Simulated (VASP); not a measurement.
# RbTl3 (Fm-3m) in VASP: single point with PBEsol

Aim: the single point of RbTl3 with PBEsol.

Program: VASP 6.6.1. These are calculated values, not measurements. Logs are shortened: lines on timing, memory, paths and dates and some standing lists are left out, and cuts for length are marked.

## (1) The cell of the first run

The structure is cubic, space group Fm-3m (No. 225). Conventional cell: a = 8.236 Å, b = 8.236 Å, c = 8.236 Å, α = 90.00°, β = 90.00°, γ = 90.00°. Within 4.7 Å of Rb (site symmetry m-3m) lie 14 Tl at 3.57 to 4.12 Å. Within 4.7 Å of Tl (site symmetry -43m) lie 4 Rb at 3.57 Å and 10 Tl at 3.57 to 4.12 Å. Within 4.7 Å of Tl (site symmetry m-3m) lie 8 Tl at 3.57 Å and 6 Rb at 4.12 Å.

## (2) Single point, PBEsol

Contents of INCAR:

```
SYSTEM = RbTl3
PREC     = Accurate       ! precision mode
ENCUT    = 500            ! plane-wave cutoff, eV
EDIFF    = 1E-6           ! SCF threshold, eV
ISMEAR   = -1             ! smearing method
SIGMA    = 0.15           ! smearing width, eV
LREAL    = .FALSE.        ! projectors in reciprocal space
LASPH    = .TRUE.         ! aspherical terms in the spheres
NELM     = 120            ! most SCF steps
ALGO     = Normal         ! electronic algorithm
ISIF     = 2              ! what is computed and relaxed
LWAVE    = .FALSE.        ! write WAVECAR
LCHARG   = .FALSE.        ! write CHGCAR
GGA      = PS             ! functional
NBANDS   = 32             ! bands
GGA_COMPAT= .FALSE.
```

Contents of KPOINTS:

```
Automatic mesh
0
G
  2 2 2
  0 0 0
```

Contents of POSCAR:

```
RbTl3
1.0
    0.0000000000      4.1179970000      4.1179970000
    4.1179970000      0.0000000000      4.1179970000
    4.1179970000      4.1179970000      0.0000000000
Rb Tl
1 3
Direct
    0.0000000000      0.0000000000      0.0000000000
    0.2500000000      0.2500000000      0.2500000000
    0.7500000000      0.7500000000      0.7500000000
    0.5000000000      0.5000000000      0.5000000000
```

Potentials or basis: VASP PAW PBE potentials, release 64 (Rb_sv, Tl_d).

Run with:

```sh
cat potpaw_PBE.64/Rb_sv/POTCAR potpaw_PBE.64/Tl_d/POTCAR > POTCAR
mpirun -np 1 vasp_std > vasp.out
```

OUTCAR:

```text
SYSTEM = RbTl3
   PREC = Accurate
   ENCUT = 500
   EDIFF = 1E-6
   ISMEAR = -1
   LREAL = .FALSE.
   LASPH = .TRUE.
   NELM = 120
   ISIF = 2
   GGA = PS

 ion  position               nearest neighbor table
   1  0.000  0.000  0.000-   2 3.57   3 3.57   3 3.57   3 3.57   3 3.57   2 3.57   2 3.57   2 3.57
                             4 4.12   4 4.12   4 4.12   4 4.12   4 4.12   4 4.12
   2  0.250  0.250  0.250-   1 3.57   4 3.57   1 3.57   1 3.57   1 3.57   4 3.57   4 3.57   4 3.57
                             3 4.12   3 4.12   3 4.12   3 4.12   3 4.12   3 4.12
   3  0.750  0.750  0.750-   1 3.57   4 3.57   4 3.57   4 3.57   4 3.57   1 3.57   1 3.57   1 3.57
                             2 4.12   2 4.12   2 4.12   2 4.12   2 4.12   2 4.12
   4  0.500  0.500  0.500-   2 3.57   3 3.57   2 3.57   2 3.57   2 3.57   3 3.57   3 3.57   3 3.57
                             1 4.12   1 4.12   1 4.12   1 4.12   1 4.12   1 4.12

  LATTYP: Found a face centered cubic cell.
 ALAT       =     8.2359940000

  Lattice vectors:

 A1 = (   0.0000000000,   4.1179970000,   4.1179970000)
 A2 = (   4.1179970000,   0.0000000000,   4.1179970000)
 A3 = (   4.1179970000,   4.1179970000,   0.0000000000)

Analysis of symmetry for initial positions (statically):
=====================================================================
 Subroutine PRICEL returns:
 Original cell was already a primitive cell.

 Routine SETGRP: Setting up the symmetry group for a
 face centered cubic supercell.

 Subroutine GETGRP returns: Found 48 space group operations
 (whereof 48 operations were pure point group operations)
 out of a pool of 48 trial point group operations.

The static configuration has the point symmetry O_h .

Analysis of symmetry for dynamics (positions and initial velocities):
=====================================================================
 Subroutine PRICEL returns:
 Original cell was already a primitive cell.

 Routine SETGRP: Setting up the symmetry group for a
 face centered cubic supercell.

 Subroutine GETGRP returns: Found 48 space group operations
 (whereof 48 operations were pure point group operations)
 out of a pool of 48 trial point group operations.

The dynamic configuration has the point symmetry O_h .

 Subroutine INISYM returns: Found 48 space group operations
 (whereof 48 operations are pure point group operations),
 and found     1 'primitive' translations

----------------------------------------------------------------------------------------

                                     Primitive cell

  volume of cell :     139.6652

  direct lattice vectors                    reciprocal lattice vectors
     0.000000000  4.117997000  4.117997000    -0.121418253  0.121418253  0.121418253
     4.117997000  0.000000000  4.117997000     0.121418253 -0.121418253  0.121418253
     4.117997000  4.117997000  0.000000000     0.121418253  0.121418253 -0.121418253

  length of vectors
     5.823727207  5.823727207  5.823727207     0.210302582  0.210302582  0.210302582

  position of ions in fractional coordinates (direct lattice)
     0.000000000  0.000000000  0.000000000
     0.250000000  0.250000000  0.250000000
     0.750000000  0.750000000  0.750000000
     0.500000000  0.500000000  0.500000000

  ion indices of the primitive-cell ions
   primitive index   ion index
                 1           1
                 2           2
                 3           3
                 4           4

----------------------------------------------------------------------------------------

 KPOINTS: Automatic mesh

Automatic generation of k-mesh.
 Grid dimensions read from file:
 generate k-points for:    2    2    2

 Generating k-lattice:

  Cartesian coordinates                     Fractional coordinates (reciprocal lattice)
    -0.060709126  0.060709126  0.060709126     0.500000000  0.000000000  0.000000000
     0.060709126 -0.060709126  0.060709126     0.000000000  0.500000000  0.000000000
     0.060709126  0.060709126 -0.060709126     0.000000000  0.000000000  0.500000000

  Length of vectors
     0.105151291  0.105151291  0.105151291

  Shift w.r.t. Gamma in fractional coordinates (k-lattice)
     0.000000000  0.000000000  0.000000000

 Subroutine IBZKPT returns following result:
 ===========================================

 Found      3 irreducible k-points:

 Following reciprocal coordinates:
            Coordinates               Weight
  0.000000  0.000000  0.000000      1.000000
  0.500000  0.000000  0.000000      4.000000
  0.500000  0.500000  0.000000      3.000000
   k-points           NKPTS =      3   k-points in BZ     NKDIM =      3   number of bands    NBANDS=     32
   number of dos      NEDOS =    301   number of ions     NIONS =      4
   total plane-waves  NPLWV =  74088
   dimension x,y,z NGX =    42 NGY =   42 NGZ =   42
   dimension x,y,z NGXF=    84 NGYF=   84 NGZF=   84
   ions per type =               1   3
   NGX,Y,Z   is equivalent  to a cutoff of  11.99, 11.99, 11.99 a.u.
   NGXF,Y,Z  is equivalent  to a cutoff of  23.98, 23.98, 23.98 a.u.
 SYSTEM =  RbTl3
   PREC   = accura    normal or accurate (medium, high low for compatibility)
   ISTART =      0    job   : 0-new  1-cont  2-samecut
   ICHARG =      2    charge: 1-file 2-atom 10-const
   ISPIN  =      1    spin polarized calculation?
   LNONCOLLINEAR =      F non collinear calculations
   LSORBIT =      F    spin-orbit coupling
   LASPH  =      T    aspherical Exc in radial PAW
   ENCUT  =  500.0 eV  36.75 Ry    6.06 a.u.  10.62 10.62 10.62*2*pi/ulx,y,z
   NELM   =    120;   NELMIN=  2; NELMDL= -5     # of ELM steps
   EDIFF  = 0.1E-05   stopping-criterion for ELM
   LREAL  =      F    real-space projection
   EDIFFG = 0.1E-04   stopping-criterion for IOM
   NSW    =      0    number of steps for IOM
   IBRION =     -1    ionic relax: 0-MD 1-quasi-New 2-CG
   NFREE  =      0    steps in history (QN), initial steepest desc. (CG)
   ISIF   =      2    stress and relaxation
   ISYM   =      2    0-nonsym 1-usesym 2-fastsym
   POTIM  = 0.5000    time-step for ionic-motion
   TEBEG  =    0.0;   TEEND  =   0.0 temperature during run
   PSTRESS=    0.0 pullay stress
   NELECT =      48.0000    total number of electrons
   NUPDOWN=      -1.0000    fix difference up-down
   EMIN   =  10.00;   EMAX   =-10.00  energy-range for DOS
   EFERMI =   0.00;   METHOD = LEGACY
   ISMEAR =    -1;   SIGMA  =   0.15  broadening in eV -4-tet -1-fermi 0-gaus
   EFERMI_NEDOS =   21; number of points for ismear=-14 and -15
   IALGO  =     38    algorithm
   IMIX   =      4    mixing-type and parameters
     AMIX     =   0.40;   BMIX     =  1.00
     AMIX_MAG =   1.60;   BMIX_MAG =  1.00
  volume/ion in A,a.u.               =      34.92       235.63
  Fermi-wavevector in a.u.,A,eV,Ry     =   1.146725  2.166996 17.891360  1.314978
  Thomas-Fermi vector in A             =   2.283408
   LORBIT       =      0    0 simple, 1 ext, 2 COOP (PROOUT), +10 PAW based schemes
   GGA     = PS    functional components
   LHFCALC =     F    Hartree Fock is set to
   AEXX    =    0.0000 exact exchange contribution
   IVDW    =     0    specifies the selected vdW correction
   LEPSILON=     F    determine dielectric tensor
   LRPA    =     F    only Hartree local field effects (RPA)
 non-spin polarized calculation
  energy-cutoff  :      500.00
  volume of cell :      139.67
 maximum number of plane-waves:      3582
   NGX = 21   NGY = 21   NGZ = 21

 number of electron      48.0000017 magnetization

 Free energy of the ion-electron system (eV)
  ---------------------------------------------------
  ext. energy  EPLUGINS =         0.00000000
  ---------------------------------------------------
  free energy    TOTEN  =        -8.81944620 eV

  energy without entropy =       -8.58373270  energy(sigma->0) =       -8.70158945

 E-fermi :   3.8739     XC(G=0):  -9.1662

 val. band max:        3.3985331663   @ k =   0.5000   0.0000   0.0000
 cond. band min:       3.9040943745   @ k =   0.0000   0.0000   0.0000
 fundamental gap:      0.5055612082
 Fermi energy:         3.8738991135

 k-point     1 :       0.0000    0.0000    0.0000
  band No.  band energies     occupation
      1     -23.5125      2.00000
      2      -8.0079      2.00000
      3      -8.0079      2.00000
      4      -8.0079      2.00000
      5      -7.6579      2.00000
      6      -7.6579      2.00000
[... 24 lines left out ...]
     31       8.1858      0.00000
     32       8.1858      0.00000

 k-point     2 :       0.5000    0.0000    0.0000
  band No.  band energies     occupation
      1     -23.5115      2.00000
      2      -7.9737      2.00000
      3      -7.9737      2.00000
      4      -7.8405      2.00000
      5      -7.5927      2.00000
      6      -7.5665      2.00000
[... 24 lines left out ...]
     31       9.4800      0.00000
     32      10.7519      0.00000

 k-point     3 :       0.5000    0.5000    0.0000
  band No.  band energies     occupation
      1     -23.5112      2.00000
      2      -7.8906      2.00000
      3      -7.8906      2.00000
      4      -7.8891      2.00000
      5      -7.6404      2.00000
      6      -7.6204      2.00000
[... 24 lines left out ...]
     31       8.9870      0.00000
     32       9.4373      0.00000

------------------------ aborting loop because EDIFF is reached ----------------------------------------

  FORCE on cell =-STRESS in cart. coord.  units (eV):
  Direction    XX          YY          ZZ          XY          YZ          ZX
  --------------------------------------------------------------------------------------
  -------------------------------------------------------------------------------------
  Total       -2.0866128     -2.0866128     -2.0866128      0.0000000      0.0000000     -0.0000000
  in kB      -23.9367055    -23.9367055    -23.9367055      0.0000000      0.0000000     -0.0000000
  external PRESSURE =     -23.9367055 kB  Pullay stress =       0.0000000 kB

 VOLUME and BASIS-vectors are now :
 -----------------------------------------------------------------------------
  energy-cutoff  :      500.00
  volume of cell :      139.67
      direct lattice vectors                 reciprocal lattice vectors
     0.000000000  4.117997000  4.117997000    -0.121418253  0.121418253  0.121418253
     4.117997000  0.000000000  4.117997000     0.121418253 -0.121418253  0.121418253
     4.117997000  4.117997000  0.000000000     0.121418253  0.121418253 -0.121418253

 POSITION                                       TOTAL-FORCE (eV/Angst)
 -----------------------------------------------------------------------------------
      0.00000      0.00000      0.00000        -0.000000      0.000000     -0.000000
      2.05900      2.05900      2.05900         0.000000      0.000000      0.000000
      6.17700      6.17700      6.17700         0.000000     -0.000000     -0.000000
      4.11800      4.11800      4.11800        -0.000000      0.000000     -0.000000
 -----------------------------------------------------------------------------------
    total drift:                               -0.000000     -0.000000      0.000000

  FREE ENERGIE OF THE ION-ELECTRON SYSTEM (eV)
  ---------------------------------------------------
  free  energy   TOTEN  =        -8.8194461991 eV

  energy  without entropy=       -8.5837327023  energy(sigma->0) =       -8.70158945
```

Run time: 22 s. Hardware: 1 thread of Intel Xeon 8481C, shared host; peak memory 0.24 GiB.

What came out:

| Quantity | Value |
| --- | --- |
| Free energy | -8.8194 eV |
| Pressure | -2.4 GPa |
| Band gap on the k mesh | zero (filled and empty bands touch) |

Levels at points of the mesh, in eV from the Fermi level:
| k point | band 21 | band 22 | band 23 | band 24 | band 25 | band 26 | band 27 | band 28 |
| --- | --- | --- | --- | --- | --- | --- | --- | --- |
| (0.00, 0.00, 0.00) | -4.71 | -3.27 | 0.03 | 0.03 | 0.03 | 1.11 | 1.11 | 1.11 |
| (0.50, 0.00, 0.00) | -6.36 | -4.28 | -0.48 | -0.48 | 0.29 | 1.56 | 1.56 | 3.31 |
| (0.50, 0.50, 0.00) | -5.91 | -5.51 | -1.11 | -1.11 | 0.26 | 3.23 | 3.23 | 3.53 |

Caveat: the k points lie up to 0.66 Å⁻¹ apart; the PAW data sets were made with another functional, which shifts forces and pressure a little; spin-orbit coupling is left out, which moves the levels of the heavy elements.

The gap in the log of VASP goes by the Fermi energy; the results here count the filled bands.